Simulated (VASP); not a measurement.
# SrICl (Pnma) in VASP: single point with r2SCAN+rVV10

Aim: the single point of SrICl with r2SCAN+rVV10.

All numbers are computed with VASP 6.6.1; they aren't measurements. Logs are shortened: lines on timing, memory, paths and dates and some standing lists are left out, and cuts for length are marked.

### 1 The cell of the first run

Symmetry: Pnma, No. 62, orthorhombic system. The conventional cell has a = 8.224 Å, b = 4.722 Å, c = 9.439 Å, α = 90.00°, β = 90.00°, γ = 90.00°. Within 3.9 Å of Sr (site symmetry m) lie 4 Cl at 3.00 to 3.18 Å and 5 I at 3.45 to 3.50 Å. I (site symmetry m) has 5 Sr at 3.45 to 3.50 Å and 6 Cl at 3.72 to 3.86 Å and 4 I at 4.00 to 4.38 Å within 4.5 Å. Cl (site symmetry m) has 4 Sr at 3.00 to 3.18 Å and 2 Cl at 3.56 Å and 6 I at 3.72 to 3.86 Å within 3.9 Å.

### 2 Single point, r2SCAN+rVV10

The input, POSCAR:

```
SrICl
1.0
    8.2242722148      0.0000000000      0.0000000000
    0.0000000000      4.7216815737      0.0000000000
    0.0000000000      0.0000000000      9.4392702671
Sr I Cl
4 4 4
Direct
    0.2153358991      0.2500000000      0.1210770692
    0.7846641009      0.7500000000      0.8789229308
    0.2846641009      0.7500000000      0.6210770692
    0.7153358991      0.2500000000      0.3789229308
   -0.0253703740      0.2500000000      0.6693533086
    1.0253703740      0.7500000000      0.3306466914
    0.5253703740      0.7500000000      0.1693533086
    0.4746296260      0.2500000000      0.8306466914
    0.3558623393      0.2500000000      0.4351743355
    0.6441376607      0.7500000000      0.5648256645
    0.1441376607      0.7500000000      0.9351743355
    0.8558623393      0.2500000000      0.0648256645
```

The input, INCAR.step1:

```
PREC = Accurate
ENCUT = 550
ISMEAR = -1
SIGMA = 0.03
LREAL = F
LASPH = T
NELM = 120
NBANDS = 60
GGA = PE
ALGO = Normal
EDIFF = 1E-5
LWAVE = T
LCHARG = F
GGA_COMPAT = F
KPAR = 4
```

The input, INCAR.step2:

```
PREC = Accurate
ENCUT = 550
EDIFF = 1E-6
ISMEAR = -1
SIGMA = 0.03
LREAL = F
LASPH = T
NELM = 120
ALGO = Normal
ISIF = 2
LWAVE = F
LCHARG = T
METAGGA = R2SCAN
LMIXTAU = T
LUSE_VDW = T
IVDW_NL = 2
BPARAM = 11.95
CPARAM = 0.0093
LVHAR = T
NBANDS = 60
ISTART = 1
GGA_COMPAT = F
KPAR = 4
```

The input, KPOINTS:

```
regular mesh
0
Gamma
  4 6 4
```

Potentials or basis: VASP PAW PBE potentials, release 64 (Sr_sv, I, Cl).

Launch:

```
> cat potpaw_PBE.64/Sr_sv/POTCAR potpaw_PBE.64/I/POTCAR potpaw_PBE.64/Cl/POTCAR > POTCAR
> cp INCAR.step1 INCAR
> mpirun -np 4 vasp_std > vasp.out
> cp INCAR.step2 INCAR
> mpirun -np 4 vasp_std > vasp.out
```

OUTCAR:

```text
PREC = Accurate
   ENCUT = 550
   EDIFF = 1E-6
   ISMEAR = -1
   LREAL = F
   LASPH = T
   NELM = 120
   ISIF = 2
   METAGGA = R2SCAN
   IVDW_NL = 2
   BPARAM = 11.95
   ISTART = 1

 ion  position               nearest neighbor table
   1  0.215  0.250  0.121-  11 3.00  11 3.00  12 3.00   9 3.18   6 3.45   6 3.45   8 3.47   7 3.50
                             7 3.50   4 4.78   4 4.78   2 4.83   2 4.83
   2  0.785  0.750  0.879-  12 3.00  12 3.00  11 3.00  10 3.18   5 3.45   5 3.45   7 3.47   8 3.50
                             8 3.50   3 4.78   3 4.78   1 4.83   1 4.83
   3  0.285  0.750  0.621-   9 3.00   9 3.00  10 3.00  11 3.18   8 3.45   8 3.45   6 3.47   5 3.50
                             5 3.50   2 4.78   2 4.78   4 4.83   4 4.83
   4  0.715  0.250  0.379-  10 3.00  10 3.00   9 3.00  12 3.18   7 3.45   7 3.45   5 3.47   6 3.50
                             6 3.50   1 4.78   1 4.78   3 4.83   3 4.83
   5  0.975  0.250  0.669-   2 3.45   2 3.45   4 3.47   3 3.50   3 3.50
   6  0.025  0.750  0.331-   1 3.45   1 3.45   3 3.47   4 3.50   4 3.50
   7  0.525  0.750  0.169-   4 3.45   4 3.45   2 3.47   1 3.50   1 3.50
   8  0.475  0.250  0.831-   3 3.45   3 3.45   1 3.47   2 3.50   2 3.50
   9  0.356  0.250  0.435-   3 3.00   3 3.00   4 3.00   1 3.18
  10  0.644  0.750  0.565-   4 3.00   4 3.00   3 3.00   2 3.18
  11  0.144  0.750  0.935-   1 3.00   1 3.00   2 3.00   3 3.18
  12  0.856  0.250  0.065-   2 3.00   2 3.00   1 3.00   4 3.18

  LATTYP: Found a simple orthorhombic cell.
 ALAT       =     4.7216815737
 B/A-ratio  =     1.7418100070
 C/A-ratio  =     1.9991331732

  Lattice vectors:

 A1 = (   0.0000000000,  -4.7216815737,   0.0000000000)
 A2 = (   8.2242722148,   0.0000000000,   0.0000000000)
 A3 = (   0.0000000000,   0.0000000000,   9.4392702671)

Analysis of symmetry for initial positions (statically):
=====================================================================
 Subroutine PRICEL returns:
 Original cell was already a primitive cell.

 Routine SETGRP: Setting up the symmetry group for a
 simple orthorhombic supercell.

 Subroutine GETGRP returns: Found  8 space group operations
 (whereof  2 operations were pure point group operations)
 out of a pool of  8 trial point group operations.

The static configuration has the point symmetry S_2 .
 The point group associated with its full space group is D_2h.

Analysis of symmetry for dynamics (positions and initial velocities):
=====================================================================
 Subroutine PRICEL returns:
 Original cell was already a primitive cell.

 Routine SETGRP: Setting up the symmetry group for a
 simple orthorhombic supercell.

 Subroutine GETGRP returns: Found  8 space group operations
 (whereof  2 operations were pure point group operations)
 out of a pool of  8 trial point group operations.

The dynamic configuration has the point symmetry S_2 .
 The point group associated with its full space group is D_2h.

 Subroutine INISYM returns: Found  8 space group operations
 (whereof  2 operations are pure point group operations),
 and found     1 'primitive' translations

----------------------------------------------------------------------------------------

                                     Primitive cell

  volume of cell :     366.5495

  direct lattice vectors                    reciprocal lattice vectors
     8.224272215  0.000000000  0.000000000     0.121591306  0.000000000  0.000000000
     0.000000000  4.721681574  0.000000000     0.000000000  0.211788954  0.000000000
     0.000000000  0.000000000  9.439270267     0.000000000  0.000000000  0.105940393

  length of vectors
     8.224272215  4.721681574  9.439270267     0.121591306  0.211788954  0.105940393

  position of ions in fractional coordinates (direct lattice)
     0.215335899  0.250000000  0.121077069
     0.784664101  0.750000000  0.878922931
     0.284664101  0.750000000  0.621077069
     0.715335899  0.250000000  0.378922931
     0.974629626  0.250000000  0.669353309
     0.025370374  0.750000000  0.330646691
     0.525370374  0.750000000  0.169353309
     0.474629626  0.250000000  0.830646691
[... 21 lines left out ...]

 KPOINTS: regular mesh

Automatic generation of k-mesh.
 Grid dimensions read from file:
 generate k-points for:    4    6    4

 Generating k-lattice:

  Cartesian coordinates                     Fractional coordinates (reciprocal lattice)
     0.030397827  0.000000000  0.000000000     0.250000000  0.000000000  0.000000000
     0.000000000  0.035298159  0.000000000     0.000000000  0.166666667  0.000000000
     0.000000000  0.000000000  0.026485098     0.000000000  0.000000000  0.250000000

  Length of vectors
     0.030397827  0.035298159  0.026485098

  Shift w.r.t. Gamma in fractional coordinates (k-lattice)
     0.000000000  0.000000000  0.000000000

 Subroutine IBZKPT returns following result:
 ===========================================

 Found     36 irreducible k-points:

 Following reciprocal coordinates:
            Coordinates               Weight
  0.000000  0.000000  0.000000      1.000000
  0.250000  0.000000  0.000000      2.000000
  0.500000  0.000000  0.000000      1.000000
  0.000000  0.166667  0.000000      2.000000
  0.250000  0.166667  0.000000      4.000000
  0.500000  0.166667  0.000000      2.000000
[... 16 lines left out ...]
  0.250000  0.500000  0.250000      4.000000
  0.500000  0.500000  0.250000      2.000000
 [... further k-points ...]
   k-points           NKPTS =     36   k-points in BZ     NKDIM =     36   number of bands    NBANDS=     60
   number of dos      NEDOS =    301   number of ions     NIONS =     12
   total plane-waves  NPLWV = 165888
   dimension x,y,z NGX =    64 NGY =   36 NGZ =   72
   dimension x,y,z NGXF=   128 NGYF=   72 NGZF=  144
   ions per type =               4   4   4
   NGX,Y,Z   is equivalent  to a cutoff of  12.94, 12.68, 12.68 a.u.
   NGXF,Y,Z  is equivalent  to a cutoff of  25.87, 25.35, 25.36 a.u.
 SYSTEM =  unknown system
   PREC   = accura    normal or accurate (medium, high low for compatibility)
   ISTART =      1    job   : 0-new  1-cont  2-samecut
   ICHARG =      0    charge: 1-file 2-atom 10-const
   ISPIN  =      1    spin polarized calculation?
   LNONCOLLINEAR =      F non collinear calculations
   LSORBIT =      F    spin-orbit coupling
   LASPH  =      T    aspherical Exc in radial PAW
   ENCUT  =  550.0 eV  40.42 Ry    6.36 a.u.  15.73  9.03 18.05*2*pi/ulx,y,z
   NELM   =    120;   NELMIN=  2; NELMDL=  0     # of ELM steps
   EDIFF  = 0.1E-05   stopping-criterion for ELM
   LREAL  =      F    real-space projection
   EDIFFG = 0.1E-04   stopping-criterion for IOM
   NSW    =      0    number of steps for IOM
   IBRION =     -1    ionic relax: 0-MD 1-quasi-New 2-CG
   NFREE  =      0    steps in history (QN), initial steepest desc. (CG)
   ISIF   =      2    stress and relaxation
   ISYM   =      2    0-nonsym 1-usesym 2-fastsym
   POTIM  = 0.5000    time-step for ionic-motion
   TEBEG  =    0.0;   TEEND  =   0.0 temperature during run
   PSTRESS=    0.0 pullay stress
   NELECT =      96.0000    total number of electrons
   NUPDOWN=      -1.0000    fix difference up-down
   EMIN   =  10.00;   EMAX   =-10.00  energy-range for DOS
   EFERMI =   0.00;   METHOD = LEGACY
   ISMEAR =    -1;   SIGMA  =   0.03  broadening in eV -4-tet -1-fermi 0-gaus
   EFERMI_NEDOS =   21; number of points for ismear=-14 and -15
   IALGO  =     38    algorithm
   IMIX   =      4    mixing-type and parameters
     AMIX     =   0.40;   BMIX     =  1.00
     AMIX_MAG =   1.60;   BMIX_MAG =  1.00
  volume/ion in A,a.u.               =      30.55       206.13
  Fermi-wavevector in a.u.,A,eV,Ry     =   1.047420  1.979338 14.926810  1.097090
  Thomas-Fermi vector in A             =   2.182300
   LORBIT       =      0    0 simple, 1 ext, 2 COOP (PROOUT), +10 PAW based schemes
   METAGGA = R2SCAN    functional components
   LHFCALC =     F    Hartree Fock is set to
   AEXX    =    0.0000 exact exchange contribution
   IVDW_NL    =     2    kernel type
   BPARAM     =11.9500
   IVDW    =     0    specifies the selected vdW correction
   LEPSILON=     F    determine dielectric tensor
   LRPA    =     F    only Hartree local field effects (RPA)
 non-spin polarized calculation
  energy-cutoff  :      550.00
  volume of cell :      366.55
 maximum number of plane-waves:     10780
 NGX is ok and might be reduce to    64
   NGX = 31   NGY = 19   NGZ = 37

 number of electron      95.9999995 magnetization

 Free energy of the ion-electron system (eV)
  ---------------------------------------------------
  ext. energy  EPLUGINS =         0.00000000
  ---------------------------------------------------
  free energy    TOTEN  =      -209.22351107 eV

  energy without entropy =     -209.22351107  energy(sigma->0) =     -209.22351107

 E-fermi :   2.8874     XC(G=0):  -9.3083

 val. band max:        2.1427789663   @ k =   0.0000   0.0000   0.0000
 cond. band min:       6.3517615610   @ k =   0.0000   0.0000   0.0000
 fundamental gap:      4.2089825946
 Fermi energy:         2.8873513386

 k-point     1 :       0.0000    0.0000    0.0000
  band No.  band energies     occupation
      1     -33.0616      2.00000
      2     -33.0596      2.00000
      3     -33.0593      2.00000
      4     -33.0588      2.00000
      5     -14.6739      2.00000
      6     -14.5683      2.00000
[... 1501 lines left out ...]
     59       8.6271      0.00000
     60       8.6271      0.00000

 [... further k-points ...]

------------------------ aborting loop because EDIFF is reached ----------------------------------------

  FORCE on cell =-STRESS in cart. coord.  units (eV):
  Direction    XX          YY          ZZ          XY          YZ          ZX
  --------------------------------------------------------------------------------------
  -------------------------------------------------------------------------------------
  Total        0.4193835      0.3886588      0.4589667      0.0000000      0.0000000      0.0000000
  in kB        1.8331134      1.6988167      2.0061307      0.0000000      0.0000000      0.0000000
  external PRESSURE =       1.8460203 kB  Pullay stress =       0.0000000 kB

 VOLUME and BASIS-vectors are now :
 -----------------------------------------------------------------------------
  energy-cutoff  :      550.00
  volume of cell :      366.55
      direct lattice vectors                 reciprocal lattice vectors
     8.224272215  0.000000000  0.000000000     0.121591306  0.000000000  0.000000000
     0.000000000  4.721681574  0.000000000     0.000000000  0.211788954  0.000000000
     0.000000000  0.000000000  9.439270267     0.000000000  0.000000000  0.105940393

 POSITION                                       TOTAL-FORCE (eV/Angst)
 -----------------------------------------------------------------------------------
      1.77098      1.18042      1.14288         0.002546     -0.000000     -0.000404
      6.45329      3.54126      8.29639        -0.002546     -0.000000      0.000404
      2.34116      3.54126      5.86251        -0.002546     -0.000000     -0.000404
      5.88312      1.18042      3.57676         0.002546     -0.000000      0.000404
      8.01562      1.18042      6.31821        -0.000330      0.000000      0.000690
      0.20865      3.54126      3.12106         0.000330     -0.000000     -0.000690
      4.32079      3.54126      1.59857         0.000330      0.000000      0.000690
      3.90348      1.18042      7.84070        -0.000330     -0.000000     -0.000690
      2.92671      1.18042      4.10773        -0.000155     -0.000000      0.001255
      5.29756      3.54126      5.33154         0.000155      0.000000     -0.001255
      1.18543      3.54126      8.82736         0.000155      0.000000      0.001255
      7.03884      1.18042      0.61191        -0.000155     -0.000000     -0.001255
 -----------------------------------------------------------------------------------
    total drift:                               -0.000000     -0.000000      0.000000

  FREE ENERGIE OF THE ION-ELECTRON SYSTEM (eV)
  ---------------------------------------------------
  free  energy   TOTEN  =      -209.2235110706 eV

  energy  without entropy=     -209.2235110706  energy(sigma->0) =     -209.22351107
```

It took 21 min on 4 MPI ranks of Intel Xeon 6975P-C (Granite Rapids), shared host; peak memory 1.5 GiB.

Results:

```
Free energy            : -209.2235 eV
Pressure               : 0.2 GPa
Band gap on the k mesh : 4.21 eV
```

Forces on the atoms (eV/Å):
```
Sr   0.003  0.000  0.000
Sr  -0.003  0.000  0.000
Sr  -0.003  0.000  0.000
Sr   0.003  0.000  0.000
I    0.000  0.000  0.001
I    0.000  0.000 -0.001
I    0.000  0.000  0.001
I    0.000  0.000 -0.001
Cl   0.000  0.000  0.001
Cl   0.000  0.000 -0.001
Cl   0.000  0.000  0.001
Cl   0.000  0.000 -0.001
```

Levels at points of the mesh, in eV from the valence-band top:
```tsv
k point	band 45	band 46	band 47	band 48	band 49	band 50	band 51	band 52
(0.00, 0.00, 0.00)	-0.32	-0.32	-0.20	0.00	4.21	4.94	5.14	5.20
(0.50, 0.00, 0.00)	-0.51	-0.51	-0.10	-0.10	4.78	4.78	5.03	5.03
(0.00, 0.50, 0.00)	-0.65	-0.65	-0.49	-0.49	5.50	5.50	5.72	5.72
(0.50, 0.50, 0.00)	-0.48	-0.48	-0.48	-0.48	5.86	5.86	5.86	5.86
(0.00, 0.00, 0.50)	-0.51	-0.51	-0.37	-0.37	4.85	4.85	5.08	5.08
(0.50, 0.00, 0.50)	-0.59	-0.59	-0.21	-0.21	5.13	5.13	5.31	5.31
(0.00, 0.50, 0.50)	-0.67	-0.67	-0.25	-0.25	5.66	5.66	6.03	6.03
(0.50, 0.50, 0.50)	-0.44	-0.44	-0.44	-0.44	5.85	5.85	5.85	5.85
```

Caveat: the PAW data sets were made with another functional, which shifts forces and pressure a little; spin-orbit coupling is left out, which moves the levels of the heavy elements. A k mesh can miss the band edges.
